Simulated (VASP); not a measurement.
# YBiO2F2 (P-4m2) in VASP: dielectric tensor with PBEsol

Aim: the dielectric tensor of YBiO2F2 with PBEsol.

Program: VASP 6.6.1. These are calculated values, not measurements. Logs are shortened: lines on timing, memory, paths and dates and some standing lists are left out, and cuts for length are marked.

## 1. The cell of the first run

The structure is tetragonal, space group P-4m2 (No. 115). Conventional cell: a = 3.928 Å, b = 3.928 Å, c = 5.615 Å, α = 90.00°, β = 90.00°, γ = 90.00°. Within 3.1 Å of Y (site symmetry -4m2) lie 4 F at 2.32 Å and 4 O at 2.43 Å. Bi (site symmetry -4m2) has 4 O at 2.40 Å and 4 F at 2.52 Å within 3.2 Å. Within 3.2 Å of O (site symmetry 2mm) lie 2 Bi at 2.40 Å and 2 Y at 2.43 Å and 6 F at 2.66 to 2.95 Å. F (site symmetry 2mm) has 2 Y at 2.32 Å and 2 Bi at 2.52 Å and 6 O at 2.66 to 2.95 Å within 3.1 Å.

## 2. Dielectric tensor, PBEsol

File INCAR:

```
  PREC = Accurate
  ENCUT = 520
  EDIFF = 1E-8
  ISMEAR = 0
  SIGMA = 0.01
  LREAL = F
  LASPH = T
  NELM = 80
  ALGO = Normal
  ISIF = 2
  LWAVE = F
  LCHARG = F
  GGA = PS
  LEPSILON = T
```

File KPOINTS:

```
regular mesh
0
Gamma
  5 5 4
```

File POSCAR:

```
YBiO2F2
1.0
    3.9284740000      0.0000000000      0.0000000000
    0.0000000000      3.9284740000      0.0000000000
    0.0000000000      0.0000000000      5.6148130000
Y Bi O F
1 1 2 2
Direct
    0.0000000000      0.0000000000      0.0000000000
    0.5000000000      0.5000000000      0.5000000000
    0.0000000000      0.5000000000      0.7456300000
    0.5000000000      0.0000000000      0.2543700000
    0.0000000000      0.5000000000      0.2196200000
    0.5000000000      0.0000000000      0.7803800000
```

Potentials or basis: VASP PAW PBE potentials, release 64 (Y_sv, Bi_d, O, F).

The run is started by

```console
cat potpaw_PBE.64/Y_sv/POTCAR potpaw_PBE.64/Bi_d/POTCAR potpaw_PBE.64/O/POTCAR potpaw_PBE.64/F/POTCAR > POTCAR
mpirun -np 1 vasp_std > vasp.out
```

OUTCAR:

```text
PREC = Accurate
   ENCUT = 520
   EDIFF = 1E-8
   ISMEAR = 0
   LREAL = F
   LASPH = T
   NELM = 80
   ISIF = 2
   GGA = PS
   LEPSILON = T

 ion  position               nearest neighbor table
   1  0.000  0.000  0.000-   5 2.32   6 2.32   5 2.32   6 2.32   3 2.43   3 2.43   4 2.43   4 2.43
                             2 3.95   2 3.95   2 3.95   2 3.95   2 3.95   2 3.95   2 3.95   2 3.95
   2  0.500  0.500  0.500-   3 2.40   4 2.40   4 2.40   3 2.40   5 2.52   6 2.52   6 2.52   5 2.52
                             1 3.95   1 3.95   1 3.95   1 3.95   1 3.95   1 3.95   1 3.95   1 3.95
   3  0.000  0.500  0.746-   2 2.40   2 2.40   1 2.43   1 2.43
   4  0.500  0.000  0.254-   2 2.40   2 2.40   1 2.43   1 2.43
   5  0.000  0.500  0.220-   1 2.32   1 2.32   2 2.52   2 2.52
   6  0.500  0.000  0.780-   1 2.32   1 2.32   2 2.52   2 2.52

  LATTYP: Found a simple tetragonal cell.
 ALAT       =     3.9284740000
 C/A-ratio  =     1.4292605729

  Lattice vectors:

 A1 = (   3.9284740000,   0.0000000000,   0.0000000000)
 A2 = (   0.0000000000,   3.9284740000,   0.0000000000)
 A3 = (   0.0000000000,   0.0000000000,   5.6148130000)

Analysis of symmetry for initial positions (statically):
=====================================================================
 Subroutine PRICEL returns:
 Original cell was already a primitive cell.

 Routine SETGRP: Setting up the symmetry group for a
 simple tetragonal supercell.

 Subroutine GETGRP returns: Found  8 space group operations
 (whereof  8 operations were pure point group operations)
 out of a pool of 16 trial point group operations.

The static configuration has the point symmetry D_2d.

Analysis of symmetry for dynamics (positions and initial velocities):
=====================================================================
 Subroutine PRICEL returns:
 Original cell was already a primitive cell.

 Routine SETGRP: Setting up the symmetry group for a
 simple tetragonal supercell.

 Subroutine GETGRP returns: Found  8 space group operations
 (whereof  8 operations were pure point group operations)
 out of a pool of 16 trial point group operations.

The dynamic configuration has the point symmetry D_2d.

 Subroutine INISYM returns: Found  8 space group operations
 (whereof  8 operations are pure point group operations),
 and found     1 'primitive' translations

----------------------------------------------------------------------------------------

                                     Primitive cell

  volume of cell :      86.6529

  direct lattice vectors                    reciprocal lattice vectors
     3.928474000  0.000000000  0.000000000     0.254551767  0.000000000  0.000000000
     0.000000000  3.928474000  0.000000000     0.000000000  0.254551767  0.000000000
     0.000000000  0.000000000  5.614813000     0.000000000  0.000000000  0.178100321

  length of vectors
     3.928474000  3.928474000  5.614813000     0.254551767  0.254551767  0.178100321

  position of ions in fractional coordinates (direct lattice)
     0.000000000  0.000000000  0.000000000
     0.500000000  0.500000000  0.500000000
     0.000000000  0.500000000  0.745630000
     0.500000000  0.000000000  0.254370000
     0.000000000  0.500000000  0.219620000
     0.500000000  0.000000000  0.780380000

  ion indices of the primitive-cell ions
   primitive index   ion index
                 1           1
                 2           2
                 3           3
                 4           4
                 5           5
                 6           6

----------------------------------------------------------------------------------------

 KPOINTS: regular mesh

Automatic generation of k-mesh.
 Grid dimensions read from file:
 generate k-points for:    5    5    4

[... 94 lines left out ...]

--------------------------------------- Ionic step        1  -------------------------------------------

 number of electron      52.0000009 magnetization

 E-fermi :   4.1775     XC(G=0): -10.6634

 val. band max:        4.0904772255   @ k =   0.4000   0.4000   0.5000
 cond. band min:       6.2267838391   @ k =   0.0000   0.0000   0.5000
 fundamental gap:      2.1363066135
 Fermi energy:         4.1774799056

 k-point     1 :       0.0000    0.0000    0.0000
  band No.  band energies     occupation
      1     -37.1989      2.00000
      2     -19.6967      2.00000
      3     -19.3149      2.00000
      4     -18.1410      2.00000
      5     -18.0947      2.00000
      6     -18.0818      2.00000
[... 601 lines left out ...]
     30       9.3858      0.00000
     31      10.2901      0.00000

  FORCE on cell =-STRESS in cart. coord.  units (eV):
  Direction    XX          YY          ZZ          XY          YZ          ZX
  --------------------------------------------------------------------------------------
  -------------------------------------------------------------------------------------
  Total       -2.9958935     -2.9958935     -2.7328151      0.0000000      0.0000000     -0.0000000
  in kB      -55.3928727    -55.3928727    -50.5286583      0.0000000      0.0000000     -0.0000000
  external PRESSURE =     -53.7714679 kB  Pullay stress =       0.0000000 kB

 VOLUME and BASIS-vectors are now :
 -----------------------------------------------------------------------------
  energy-cutoff  :      520.00
  volume of cell :       86.65
      direct lattice vectors                 reciprocal lattice vectors
     3.928474000  0.000000000  0.000000000     0.254551767  0.000000000  0.000000000
     0.000000000  3.928474000  0.000000000     0.000000000  0.254551767  0.000000000
     0.000000000  0.000000000  5.614813000     0.000000000  0.000000000  0.178100321

 POSITION                                       TOTAL-FORCE (eV/Angst)
 -----------------------------------------------------------------------------------
      0.00000      0.00000      0.00000         0.000000     -0.000000      0.000000
      1.96424      1.96424      2.80741         0.000000     -0.000000      0.000000
      0.00000      1.96424      4.18657        -0.000000     -0.000000      0.059760
      1.96424      0.00000      1.42824        -0.000000      0.000000     -0.059760
      0.00000      1.96424      1.23313        -0.000000     -0.000000     -0.167778
      1.96424      0.00000      4.38169         0.000000     -0.000000      0.167778
 -----------------------------------------------------------------------------------
    total drift:                                0.000000      0.000000      0.000000

  FREE ENERGIE OF THE ION-ELECTRON SYSTEM (eV)
  ---------------------------------------------------
  free  energy   TOTEN  =       -42.3173994907 eV

  energy  without entropy=      -42.3173994907  energy(sigma->0) =      -42.31739949

 HEAD OF MICROSCOPIC STATIC DIELECTRIC TENSOR (INDEPENDENT PARTICLE, excluding Hartree and local field effects)
 ------------------------------------------------------
           4.948484     0.000000     0.000000
           0.000000     4.948484     0.000000
          -0.000000     0.000000     5.021484
 ------------------------------------------------------

 Free energy of the ion-electron system (eV)
  ---------------------------------------------------
  ---------------------------------------------------
  free energy    TOTEN  =        -0.93722707 eV

  energy without entropy =       -0.93722707

------------------------ aborting loop because EDIFF is reached ----------------------------------------

--------------------------------------- Ionic step        2  -------------------------------------------

------------------------ aborting loop because EDIFF is reached ----------------------------------------

--------------------------------------- Ionic step        3  -------------------------------------------

 Free energy of the ion-electron system (eV)
  ---------------------------------------------------
  ---------------------------------------------------
  free energy    TOTEN  =        -0.90210187 eV

  energy without entropy =       -0.90210187

------------------------ aborting loop because EDIFF is reached ----------------------------------------

 PIEZOELECTRIC TENSOR FIELD DIRECTION 3  (e Angst)
 -----------------------------------------------------------------------------
    -1.79871  0.00000  0.00000           ( -0.02449  0.00000  0.00000)
     0.00000  1.80221  0.00000           (  0.00000  0.02449  0.00000)
     0.00000  0.00000 -0.00342           (  0.00000  0.00000 -0.00001)

 PIEZOELECTRIC TENSOR FIELD DIRECTION 3  (C/m^2)
 -----------------------------------------------------------------------------
    -0.33257  0.00000  0.00000
     0.00000  0.33322  0.00000
     0.00000  0.00000 -0.00063

 MACROSCOPIC STATIC DIELECTRIC TENSOR (including local field effects in DFT)
 ------------------------------------------------------
           4.636889     0.000000    -0.000000
           0.000000     4.636889     0.000000
           0.000000     0.000000     4.517633
 ------------------------------------------------------

 PIEZOELECTRIC TENSOR (including local field effects)  for field in x, y, z        (e  Angst)
          XX          YY          ZZ          XY          YZ          ZX
  --------------------------------------------------------------------------------
  x    -0.00000     0.00000     0.00000     0.00000     0.00000    -2.20845
  y     0.00000     0.00000    -0.00000     0.00000     2.20845     0.00000
  z    -1.80046     1.80046     0.00000     0.00000     0.00000     0.00000

 PIEZOELECTRIC TENSOR (including local field effects)  for field in x, y, z        (C/m^2)
          XX          YY          ZZ          XY          YZ          ZX
  --------------------------------------------------------------------------------
  x    -0.00000     0.00000     0.00000     0.00000     0.00000    -0.40833
  y     0.00000     0.00000    -0.00000     0.00000     0.40833     0.00000
  z    -0.33290     0.33290     0.00000     0.00000     0.00000     0.00000

 BORN EFFECTIVE CHARGES (including local field effects) (in |e|, cummulative output)
 ---------------------------------------------------------------------------------
 ion    1
    1     3.80889     0.00000     0.00000
    2     0.00000     3.80889     0.00000
    3     0.00000     0.00000     4.65457
 ion    2
    1     4.63928     0.00000     0.00000
    2     0.00000     4.63928     0.00000
    3     0.00000     0.00000     3.68663
 ion    3
    1    -3.12389     0.00000     0.00000
    2     0.00000    -1.81172     0.00000
    3     0.00000     0.00000    -2.35718
 ion    4
    1    -1.81172     0.00000     0.00000
    2     0.00000    -3.12389     0.00000
    3     0.00000     0.00000    -2.35718
 ion    5
    1    -1.79654     0.00000     0.00000
    2     0.00000    -1.71601     0.00000
    3     0.00000     0.00000    -1.81341
 ion    6
    1    -1.71601     0.00000     0.00000
    2     0.00000    -1.79654     0.00000
    3     0.00000     0.00000    -1.81341
```

It took 10 min on 1 thread of Intel Xeon 6975P-C (Granite Rapids), shared host; peak memory 0.43 GiB.

What came out:

| Item | Value |
| --- | --- |
| Band gap on the k mesh | 2.14 eV (least direct gap 3.04 eV) |
| Electronic dielectric tensor (diagonal) | 4.64, 4.64, 4.52 |
| Born charges (mean of the diagonal) | Y +4.09; Bi +4.32; O -2.43; F -1.78 e |

Levels at points of the mesh, in eV from the valence-band top:
```csv
k point,band 24,band 25,band 26,band 27,band 28,band 29
"(0.00, 0.00, 0.00)",-1.63,-1.63,-1.26,3.13,4.20,5.06
"(0.00, 0.00, 0.50)",-1.55,-1.55,-0.91,2.14,4.70,5.04
```

Electronic dielectric tensor:
```
4.64 0.00 0.00
0.00 4.64 0.00
0.00 0.00 4.52
```

Born effective charge tensors (e):
atom 1, Y
```
3.81 0.00 0.00
0.00 3.81 0.00
0.00 0.00 4.65
```
atom 2, Bi
```
4.64 0.00 0.00
0.00 4.64 0.00
0.00 0.00 3.69
```
atom 3, O
```
-3.12  0.00  0.00
 0.00 -1.81  0.00
 0.00  0.00 -2.36
```
atom 4, O
```
-1.81  0.00  0.00
 0.00 -3.12  0.00
 0.00  0.00 -2.36
```
atom 5, F
```
-1.80  0.00  0.00
 0.00 -1.72  0.00
 0.00  0.00 -1.81
```
atom 6, F
```
-1.72  0.00  0.00
 0.00 -1.80  0.00
 0.00  0.00 -1.81
```

Caveat: the PAW data sets were made with another functional, which shifts forces and pressure a little; spin-orbit coupling is left out, which moves the levels of the heavy elements. A k mesh can miss the band edges.
